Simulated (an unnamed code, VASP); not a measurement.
**MoCl6 in two plane-wave programs**

Aim: how closely do two programs agree when they are given the same cell, functional and k mesh? The cell is taken from a series of runs on this material, whose earlier steps may have relaxed, scaled, displaced or heated it; both programs get it as it stands.

Program: the unnamed code. Level of theory: plane waves, with VASP 6.6.1 beside it; HSE06. Results are calculated unless marked as measured.

## (1) The starting structure

It takes space group P-31m (No. 162, trigonal). The conventional cell has a = 6.173 Å, b = 6.173 Å, c = 5.216 Å, α = 90.00°, β = 90.00°, γ = 120.00°. Nearest to Mo lie 6 Cl at 2.29 Å. Cl has 1 Mo at 2.29 Å nearest. Farther neighbours and most contacts between anions are not listed.

## (2) the unnamed code: single point, HSE06

Unnamed-code runs on PAW files that the input asks for by source.

With cell and atoms fixed, the geometry can't cause a difference; cores, projectors, grids and the points listed under the comparison can.

Contents of input.yaml:

```yaml
crystal:
  lattice:
    - [6.1734763146, 0.0, 0.0]
    - [-3.0867381573, 5.3463873181, 0.0]
    - [0.0, 0.0, 5.21591942]
  atoms:
    - { symbol: Mo, position: [0.0, 0.0, 0.5] }
    - { symbol: Cl, position: [0.30360714, 0.30360714, 0.2461246408] }
    - { symbol: Cl, position: [1.0, 0.69639286, 0.2461246408] }
    - { symbol: Cl, position: [0.69639286, 0.0, 0.2461246408] }
    - { symbol: Cl, position: [1.0, 0.30360714, 0.7538753592] }
    - { symbol: Cl, position: [0.30360714, 0.0, 0.7538753592] }
    - { symbol: Cl, position: [0.69639286, 0.69639286, 0.7538753592] }
kpoints:
  mp_grid: { grid: [2, 2, 2] }
hamiltonian:
  xc: hse06
  pseudopotentials: { kind: paw, source: dft }
scf:
  occupations: { method: fixed }
  n_extra_bands: 6
  lower_state_search: "off"
  convergence: { dr2_threshold: 1.0e-09 }
output:
  eigenvalues: true
```

Started as:

```bash
$ dft run input.yaml --threads 4 --pin off --max-ram 18432MiB --backend cpu --events-out ev --progress --plain --runs-dir out
```

Numbers of over 12 decimals in the logs are rounded to 6 here.

What it wrote:

```text
scf.n_extra_bands = 6 over 28 filled bands (N_el = 56.0): the run solves 34 bands
exact exchange: scf.exx.singularity resolves to wigner_seitz, which cuts the screened interaction at the faces of the exchange supercell's Wigner-Seitz cell, so that each pair interacts once, at the shortest of its separations (the periodic images that this leaves out come, for a point-like exchange hole, to about 0.002 eV on a filled level). The cut falls within the interaction's reach, and what an exchange supercel [...]
Engine: dft, aarch64-unknown-linux-gnu
Pseudopotentials: kind: paw
Pseudopotential: Mo, paw, valence charge 14, recommended cutoff 500 eV (normal), Mo.paw
Pseudopotential: Cl, paw, valence charge 7, recommended cutoff 660 eV (normal), Cl.paw
Functional definition: HSE06
  parameter a = 0.25
  parameter omega = 0.11/bohr
  exchange = pbe_x - a*pbe_x_sr(omega) + a*exact_x_sr(omega)
  correlation = pbe_c
davidson cushion auto → on  (no smearing: the cushion is to keep the highest requested band from converging to the state above it; pin scf.eigensolver.cushion to override)
Crystal: 7 atoms, lattice volume = 172.156 Å³
Basis set: ecut = 660 eV, 6591 PW (Γ)
Bands: 34, of which v1, the nominal top of the filled ones, is band 28 counted from 1 (27 counted from 0)
Symmetry: 12 space group operations
Space group: P-31m (ITA 162), of the structure as read, at distance tolerance 5.6e-5 Å
k-points: 4 of 8
Non-local potential: Mo, projectors of the file, l = 0: 3, l = 1: 3, l = 2: 2, l = 3: 2
Non-local potential: Cl, projectors of the file, l = 0: 2, l = 1: 2, l = 2: 2, l = 3: 1
PAW form: soft (Blöchl's): semilocal exchange-correlation on the pseudo side does not see the compensation charge
PAW frozen core: Mo, regenerated for the run's functional, and the local potential with it (the file was generated under x = pbe(κ = 0.804, μ = 0.219515), c = pbe(β = 0.066725))
PAW frozen core: Cl, regenerated for the run's functional, and the local potential with it (the file was generated under x = pbe(κ = 0.804, μ = 0.219515), c = pbe(β = 0.066725))
PAW one-centre angular grid: Mo, 590 points (default); XC on 64 Gauss nodes
PAW one-centre angular grid: Cl, 194 points (default); XC on 64 Gauss nodes
Initial density: superposition of atomic densities (chi_scale 0.1, normalization cell, long waves kept (reshape's long-wave potential 0.04 eV rms))
Initial wavefunctions: pseudopotential atomic-orbital guess
Functional: x = pbe(κ = 0.804, μ = 0.219515), c = pbe(β = 0.066725), warm-up for x = pbe(κ = 0.804, μ = 0.219515) + 0.25 (exact − pbe) at short range (hse, ω = 0.207870 Å⁻¹), c = pbe(β = 0.066725); HSE06 as pw.x's `hse` composes it (authors' and Libxc's form: `xc: wpbeh`)
SCF iter   1: F=—  HF=-11438.589391 eV  |F-HF|=—  |Δ(HF+E_count)|=         —  Δρ=4.78e-2  dr2=3.60e0  ethr=1.00e-1  ⟨swp⟩=6.0  Hψ=399  notcnv=0
preconditioner: auto → none  [insulator: Δε(μ)=0.526 eV  Ē_g=8.568 eV  n_scr=26 (ndim 8)  ℏωp=19.6 eV  f_vac=0.035]
SCF iter   2: F=—  HF=-11439.111083 eV  |F-HF|=—  |Δ(HF+E_count)|=   5.22e-1  Δρ=4.82e-2  dr2=9.21e0  ethr=6.42e-3  ⟨swp⟩=4.8  Hψ=414  notcnv=0  defer=1
SCF iter   3: F=—  HF=-11438.230949 eV  |F-HF|=—  |Δ(HF+E_count)|=   8.80e-1  Δρ=3.24e-2  dr2=4.07e0  ethr=6.42e-3  ⟨swp⟩=4.0  Hψ=360  notcnv=0
iter 4 solved again at ethr=4.74e-4 eV; its pass at ethr=6.42e-3 eV (dr2=2.65e-1 eV) is discarded
SCF iter   4: F=—  HF=-11437.828534 eV  |F-HF|=—  |Δ(HF+E_count)|=   4.02e-1  Δρ=1.13e-2  dr2=2.67e-1  ethr=4.74e-4  ⟨swp⟩=2.5  Hψ=602  notcnv=0  defer=1
SCF iter   5: F=—  HF=-11437.799900 eV  |F-HF|=—  |Δ(HF+E_count)|=   2.86e-2  Δρ=3.79e-3  dr2=4.26e-2  ethr=4.74e-4  ⟨swp⟩=3.2  Hψ=310  notcnv=0  defer=1
SCF iter   6: F=—  HF=-11437.796086 eV  |F-HF|=—  |Δ(HF+E_count)|=   3.81e-3  Δρ=8.10e-4  dr2=1.69e-3  ethr=7.61e-5  ⟨swp⟩=3.5  Hψ=314  notcnv=0  defer=1
SCF iter   7: F=-11437.796072 eV  HF=-11437.796086 eV  |F-HF|=1.46e-5  |Δ(HF+E_count)|=   3.56e-7  Δρ=1.14e-4  dr2=2.64e-5  ethr=3.01e-6  ⟨swp⟩=4.5  Hψ=388  notcnv=0  defer=2
SCF 1 stopped early in 7 iterations: F = -11437.796072 eV  dr2 = 2.64e-5
  greatest PAW one-centre occupation: 0.985 electrons in one spin orbital (limit 2), on the Mo atom at site 0 (counted from 0), in its partial waves of l = 0
Initial density: handed on by an earlier stage of this run
Initial wavefunctions: those handed on with the density
Functional: x = pbe(κ = 0.804, μ = 0.219515) + 0.25 (exact − pbe) at short range (hse, ω = 0.207870 Å⁻¹), c = pbe(β = 0.066725); HSE06 as pw.x's `hse` composes it (authors' and Libxc's form: `xc: wpbeh`)
Exchange kernel: α = 0.2500, screened, ω = 0.2079 Å⁻¹, Wigner–Seitz truncation, v(0) = 956.2286 eV·Å³, q-mesh 2×2×2, nearest image of the exchange supercell L = 10.43 Å, pair-density grid 36×36×30, without the augmentation charges, whose exchange is taken in its separable form by FFT convolution over the k-point mesh (sized by the pseudopotential files, 45×45×45 at the most), smooth part of the exact exchange by density-matrix convolution
Frozen-core exchange: fock
SCF iter   1: F=—  HF=-11443.173208 eV  |F-HF|=—  |Δ(HF+E_count)|=         —  Δρ=1.74e-2  dr2=1.42e0  ethr=4.72e-7  ⟨swp⟩=9.2  Hψ=833  notcnv=0
preconditioner: auto → none  [insulator: Δε(μ)=1.977 eV  Ē_g=10.318 eV  n_scr=26 (ndim 8)  ℏωp=19.6 eV  f_vac=0.053]
SCF iter   2: F=—  HF=-11442.962946 eV  |F-HF|=—  |Δ(HF+E_count)|=   2.10e-1  Δρ=3.97e-3  dr2=6.74e-2  ethr=4.72e-7  ⟨swp⟩=7.0  Hψ=710  notcnv=0
[...]
SCF 2 stopped early in 7 iterations: F = -11442.974878 eV  dr2 = 1.13e-5
  greatest PAW one-centre occupation: 0.984 electrons in one spin orbital (limit 2), on the Mo atom at site 0 (counted from 0), in its partial waves of l = 0
hybrid outer 1: dexx = +2.511e-2 eV, tail = 3.40e-5 eV
Exchange kernel: α = 0.2500, screened, ω = 0.2079 Å⁻¹, Wigner–Seitz truncation, v(0) = 956.2286 eV·Å³, q-mesh 2×2×2, nearest image of the exchange supercell L = 10.43 Å, pair-density grid 36×36×30, without the augmentation charges, whose exchange is taken in its separable form by FFT convolution over the k-point mesh (sized by the pseudopotential files, 45×45×45 at the most), smooth part of the exact exchange by density-matrix convolution
Frozen-core exchange: fock
SCF iter   1: F=—  HF=-11442.974592 eV  |F-HF|=—  |Δ(HF+E_count)|=         —  Δρ=5.10e-5  dr2=4.95e-6  ethr=3.04e-7  ⟨swp⟩=2.2  Hψ=301  notcnv=0
preconditioner: auto → none  [insulator: Δε(μ)=1.479 eV  Ē_g=9.998 eV  n_scr=26 (ndim 8)  ℏωp=19.6 eV  f_vac=0.055]
SCF iter   2: F=—  HF=-11442.974591 eV  |F-HF|=—  |Δ(HF+E_count)|=   4.80e-7  Δρ=1.47e-5  dr2=8.51e-7  ethr=7.03e-9  ⟨swp⟩=4.0  Hψ=371  notcnv=0
SCF iter   3: F=—  HF=-11442.974593 eV  |F-HF|=—  |Δ(HF+E_count)|=   1.46e-6  Δρ=1.48e-5  dr2=7.72e-7  ethr=9.37e-10  ⟨swp⟩=3.8  Hψ=377  notcnv=0  defer=2
iter 4 solved again at ethr=3.84e-11 eV; its pass at ethr=9.37e-10 eV (dr2=2.15e-8 eV) is discarded
SCF iter   4: F=—  HF=-11442.974593 eV  |F-HF|=—  |Δ(HF+E_count)|=   1.11e-7  Δρ=2.48e-6  dr2=4.27e-8  ethr=3.84e-11  ⟨swp⟩=3.5  Hψ=638  notcnv=0
Mixer restart at iter 4: flushing history
SCF iter   5: F=—  HF=-11442.974593 eV  |F-HF|=—  |Δ(HF+E_count)|=   9.14e-8  Δρ=3.62e-6  dr2=3.85e-8  ethr=3.70e-11  ⟨swp⟩=4.5  Hψ=402  notcnv=0  defer=2
SCF iter   6: F=—  HF=-11442.974593 eV  |F-HF|=—  |Δ(HF+E_count)|=   5.03e-8  Δρ=8.17e-6  dr2=3.40e-7  ethr=3.70e-11  ⟨swp⟩=5.2  Hψ=465  notcnv=0  recentre
SCF iter   7: F=—  HF=-11442.974593 eV  |F-HF|=—  |Δ(HF+E_count)|=   4.65e-8  Δρ=1.96e-6  dr2=7.98e-9  ethr=3.70e-11  ⟨swp⟩=4.0  Hψ=446  notcnv=0
SCF iter   8: F=-11442.974593 eV  HF=-11442.974593 eV  |F-HF|=5.28e-10  |Δ(HF+E_count)|=   1.56e-9  Δρ=3.89e-7  dr2=6.08e-10  ethr=1.36e-11  ⟨swp⟩=3.5  Hψ=328  notcnv=0  defer=2
SCF 3 converged in 8 iterations: F = -11442.974593 eV  dr2 = 6.08e-10
hybrid outer 2: dexx = +1.966e-6 eV, tail = 4.21e-9 eV, Δε = 1.07e-3 eV (about 1.30e-5 eV left of the loop's levels)
hybrid SCF converged: 2 outer / 15 inner (+7 warm-up), last move |dexx| = 1.97e-6 eV, tail = 4.21e-9 eV
Stability not checked: this state was not tested for a lower state beside it, because the functional holds exact exchange (a hybrid, or Hartree-Fock), whose exchange loop this test does not read (fock_operator; see scf.lower_state_search)
Free energy (F): -11442.974593 eV
Frozen-core exchange: fock
Harris-Foulkes:  -11442.974593 eV  (|F-HF|=5.28e-10)
Internal energy: -11442.974593 eV  (E = F + TS)
E sigma→0 (E₀):  -11442.974593 eV
Fermi energy:    2.198026 eV
--- Per-component energies (eV) ---
  E_band       = -516.505734
  E_kinetic    = 1500.158989
  E_local      = -3900.978090  (includes V_loc(G=0)·N_el)
  E_nonlocal   = 547.812894
  E_hartree    = 1239.012830
  E_xc         = -854.078818
  E_vxc        = -812.698209  (∫ρ·V_xc dr)
  E_exx        = -131.321676  (= α·E_x^exact, valence–valence)
  E_paw        = -6984.857204  (= ΣΔE_a)
  E_vpaw       = -66.182807  (= ΣTr[D̂ρ^β])
  E_aug_tail   = 0.000084  (compensation charges beyond the density's cutoff)
  E_ewald      = -2857.610816
  E_core_change = -1.112785  (= ΣΔE_core)
  E_smearing   = -0.000000  (= −TS)
  E_closure    = -0.000000  (closes the sum)
  Σ components = -11442.974593   (vs F -11442.974593, Δ=1.82e-12)
--- Band table (eV) ---
  k-point 0: bands = [... 24 lower, 1.3775, 1.6344, 1.6344, 2.1980, 3.6781, 4.3528, 4.3528, 7.0216, ... 2 higher]
  k-point 1: bands = [... 24 lower, 1.5578, 1.5578, 1.7584, 1.7584, 4.0292, 4.0292, 4.1951, 7.7610, ... 2 higher]
  k-point 2: bands = [... 24 lower, 1.3015, 1.3407, 1.8814, 1.8933, 3.7626, 4.1151, 4.5777, 7.1754, ... 2 higher]
  k-point 3: bands = [... 24 lower, 1.4925, 1.5237, 1.5651, 1.5664, 3.7771, 4.0634, 4.6651, 6.9501, ... 2 higher]
```

Run time: 18 s. Hardware: 4 threads of Arm Neoverse V1, shared host; peak memory 2.5 GiB.

The column dr2 measures how far the density is from self-consistency, as an energy; F and HF (Harris–Foulkes) agree once it is small.

## (3) VASP: single point, HSE06

The same cell, functional and mesh now go to VASP, with its own data sets.

Lines of VASP's logs that name or quote its potential files are left out.

The run reads the wave functions of an earlier VASP run, which isn't shown here.

Contents of INCAR:

```
SYSTEM = MoCl6
PREC = Accurate
ENCUT = 400
EDIFF = 1E-06
NELM = 100
ISMEAR = 0
SIGMA = 0.01
LREAL = .FALSE.
ALGO = Normal
LHFCALC = .TRUE.
AEXX = 0.25
GGA = PE
HFSCREEN = 0.208
LASPH = .TRUE.
NBANDS = 35
PRECFOCK = Fast
LORBIT = 11
LWAVE = .FALSE.
LCHARG = .FALSE.
ISIF = 2
```

Contents of POSCAR:

```
MoCl6
1.0
    6.1734763146      0.0000000000      0.0000000000
   -3.0867381573      5.3463873181      0.0000000000
    0.0000000000      0.0000000000      5.2159194200
Mo Cl
1 6
Direct
    0.0000000000      0.0000000000      0.5000000000
    0.3036071400      0.3036071400      0.2461246408
    0.0000000000      0.6963928600      0.2461246408
    0.6963928600      0.0000000000      0.2461246408
    0.0000000000      0.3036071400      0.7538753592
    0.3036071400      0.0000000000      0.7538753592
    0.6963928600      0.6963928600      0.7538753592
```

Contents of KPOINTS:

```
Automatic mesh
0
Gamma
2 2 2
0 0 0
```

The projector-augmented-wave data sets are Mo_sv and Cl (PBE family, release 64).

Started as:

```bash
$ export OMP_NUM_THREADS=3
$ mpirun -np 1 vasp_std
```

What it wrote:

```text
[banner, memory and clock lines left out]
running    1 mpi-ranks, on    1 nodes
 distrk:  each k-point on    1 cores,    1 groups
 distr:  one band on    1 cores,    1 groups
 Offloading initialized ...    1 GPUs detected
 POSCAR found type information on POSCAR MoCl
 POSCAR found :  2 types and       7 ions
 LDA part: xc-table for (Slater+PW92), standard interpolation
 found WAVECAR, reading the header
 POSCAR, INCAR and KPOINTS ok, starting setup
 FFT: planning ... GRIDC
 FFT: planning ... GRID_SOFT
 FFT: planning ... GRID
 reading WAVECAR
 the WAVECAR file was read successfully
 initial charge from wavefunction
 entering main loop
       N       E                     dE             d eps       ncg     rms          rms(c)
DAV:   1    -0.334735910341E+02   -0.33474E+02   -0.12276E+00   283   0.616E+00    0.394E+00
DAV:   2    -0.332703682702E+02    0.20322E+00   -0.72490E-01   280   0.641E+00    0.200E+00
DAV:   3    -0.332772083333E+02   -0.68401E-02   -0.53649E-02   280   0.200E+00    0.580E-01
DAV:   4    -0.332830891199E+02   -0.58808E-02   -0.19329E-02   295   0.696E-01    0.363E-01
DAV:   5    -0.332808892537E+02    0.21999E-02   -0.80145E-03   292   0.681E-01    0.264E-01
DAV:   6    -0.332811142083E+02   -0.22495E-03   -0.59997E-04   298   0.206E-01    0.123E-01
DAV:   7    -0.332811598394E+02   -0.45631E-04   -0.22582E-04   301   0.949E-02    0.516E-02
DAV:   8    -0.332811319788E+02    0.27861E-04   -0.84743E-05   292   0.715E-02    0.490E-02
DAV:   9    -0.332811357174E+02   -0.37386E-05   -0.85026E-06   301   0.227E-02    0.244E-02
DAV:  10    -0.332811362378E+02   -0.52034E-06   -0.30989E-06   261   0.125E-02
   1 F= -.33281136E+02 E0= -.33281136E+02  d E =0.000000E+00
```

Hardware: 1 × NVIDIA H100 80GB HBM3 (shared with other runs) with 1 MPI rank × 3 threads of AMD EPYC 7R13 (Zen 3), shared host.

OUTCAR, selected parts (step 3):

```text
ion  position               nearest neighbor table
   1  0.000  0.000  0.500-   2 2.29   3 2.29   5 2.29   7 2.29   6 2.29   4 2.29
   2  0.304  0.304  0.246-   1 2.29
   3  0.000  0.696  0.246-   1 2.29
   4  0.696  0.000  0.246-   1 2.29
   5  0.000  0.304  0.754-   1 2.29
   6  0.304  0.000  0.754-   1 2.29
   7  0.696  0.696  0.754-   1 2.29

  LATTYP: Found a hexagonal cell.
 ALAT       =     6.1734763146
 C/A-ratio  =     0.8448917845

 Subroutine GETGRP returns: Found 12 space group operations
 (whereof 12 operations were pure point group operations)

The static configuration has the point symmetry D_3d.

 Found      4 irreducible k-points:

   k-points           NKPTS =      4   k-points in BZ     NKDIM =      8   number of bands    NBANDS=     35

   dimension x,y,z NGX =    40 NGY =   40 NGZ =   36
   dimension x,y,z NGXF=    80 NGYF=   80 NGZF=   72

   ENCUT  =  400.0 eV  29.40 Ry    5.42 a.u.  10.07 10.07  8.51*2*pi/ulx,y,z

   NELECT =      56.0000    total number of electrons

 k-points in reciprocal lattice and weights: Automatic mesh
   0.00000000  0.00000000  0.00000000       0.125
   0.50000000  0.00000000  0.00000000       0.375
   0.00000000  0.00000000  0.50000000       0.125
   0.50000000  0.00000000  0.50000000       0.375

  exchange ACFDT corr.  =         0.00000000  see jH, gK, PRB 81, 115126

 average (electrostatic) potential at core
       1 -77.5057       2 -89.4517       3 -89.4517       4 -89.4517       5 -89.4517
       6 -89.4517       7 -89.4517

 E-fermi :   0.5362

 k-point     1 :       0.0000    0.0000    0.0000
  band No.  band energies     occupation
    ...
     24      -0.5716      2.00000
     25      -0.4915      2.00000
     26      -0.2275      2.00000
     27      -0.2275      2.00000
     28       0.3336      2.00000
     29       1.8218      0.00000
     30       2.4933      0.00000
     31       2.4933      0.00000
     32       5.1734      0.00000
     33       5.1734      0.00000
    ...

 k-point     2 :       0.5000    0.0000    0.0000
  band No.  band energies     occupation
    ...
     24      -0.6756      2.00000
     25      -0.5599      2.00000
     26      -0.5282      2.00000
     27       0.0163      2.00000
     28       0.0241      2.00000
     29       1.9054      0.00000
     30       2.2555      0.00000
     31       2.7175      0.00000
     32       5.3272      0.00000
     33       5.9020      0.00000
    ...

 k-point     3 :       0.0000    0.0000    0.5000
  band No.  band energies     occupation
    ...
     24      -0.4943      2.00000
     25      -0.3110      2.00000
     26      -0.3110      2.00000
     27      -0.1098      2.00000
     28      -0.1098      2.00000
     29       2.1712      0.00000
     30       2.1712      0.00000
     31       2.3343      0.00000
     32       5.9141      0.00000
     33       5.9141      0.00000
    ...

  Total       -0.1654746     -0.1654746      2.0978667      0.0000000      0.0000000     -0.0000000
  in kB       -1.5400001     -1.5400001     19.5239365      0.0000000      0.0000000     -0.0000000
  external PRESSURE =       5.4813121 kB  Pullay stress =       0.0000000 kB

  energy-cutoff  :      400.00
  volume of cell :      172.16
      direct lattice vectors                 reciprocal lattice vectors
     6.173476315  0.000000000  0.000000000     0.161983289  0.093521096 -0.000000000
    -3.086738157  5.346387318  0.000000000     0.000000000  0.187042191  0.000000000
     0.000000000  0.000000000  5.215919420     0.000000000 -0.000000000  0.191720753

 POSITION                                       TOTAL-FORCE (eV/Angst)
 -----------------------------------------------------------------------------------
      0.00000      0.00000      2.60796         0.000000      0.000000      0.000000
      0.93716      1.62320      1.28377        -0.158214     -0.274036      0.475528
     -2.14958      3.72319      1.28377        -0.158214      0.274036      0.475528
      4.29916      0.00000      1.28377         0.316429      0.000000      0.475528
     -0.93716      1.62320      3.93215         0.158214     -0.274036     -0.475528
      1.87431      0.00000      3.93215        -0.316429      0.000000     -0.475528
      2.14958      3.72319      3.93215         0.158214      0.274036     -0.475528
 -----------------------------------------------------------------------------------
    total drift:                               -0.000000      0.000000      0.000004

  FREE ENERGIE OF THE ION-ELECTRON SYSTEM (eV)
  ---------------------------------------------------
  free  energy   TOTEN  =       -33.2811362378 eV

  energy  without entropy=      -33.2811362378  energy(sigma->0) =      -33.28113624

 total charge
# of ion       s       p       d       tot
------------------------------------------
    1        2.351   6.296   3.339  11.986
    2        1.608   3.497   0.000   5.105
    3        1.608   3.497   0.000   5.105
    4        1.608   3.497   0.000   5.105
    5        1.608   3.497   0.000   5.105
    6        1.608   3.497   0.000   5.105
    7        1.608   3.497   0.000   5.105
--------------------------------------------------
tot         12.002  27.275   3.339  42.616

[... 1 further part left out ...]
```

This run has no spin polarisation, so a moment on Mo, if there is one, isn't seen.

## (4) Comparison

Known differences besides the potentials themselves: exact exchange at q = 0 is treated differently, which shows on coarse meshes; VASP keeps PBE cores, the unnamed code makes them for the functional; fixed occupations in the unnamed code, narrow Gaussian smearing in VASP; the cutoff is 660 eV in the unnamed code and 400 eV in VASP; VASP takes a coarser grid for exact exchange (PRECFOCK = Fast). Total energies have different zeros and are not compared.

Compared:

```csv
quantity,unnamed code,VASP,difference
gap on the k mesh (eV),1.480,1.488,-0.008
```

A gap on the mesh is an upper bound, since the band edges may lie between its points.

## (5) Outcome

```yaml
difference_in_gap_on_the_k_mesh_single_point_hse06: -0.0081 eV
```

The difference in gap on the k mesh is -0.0081 eV (single point, HSE06), within the 0.08 eV picked in this series as the mark of a large difference. Such differences can come from data sets, numerical settings and the points named under the comparisons, not from the functional's error against experiment.

[Lines on the potential files, build, host, timing and source positions are cut from VASP's logs without a mark.]

[Logs are printed without paths, hosts, clocks, repeated set-up lines and the standing remarks that a program may print on its own settings, such as how far it seeks lower states.]

[Hosts, paths, dates, database ids (printed as entryN), source tags and the programs' standing remarks are cut or masked in the printed files.]

[VASP runs that did not converge can be left out without a line of their own.]
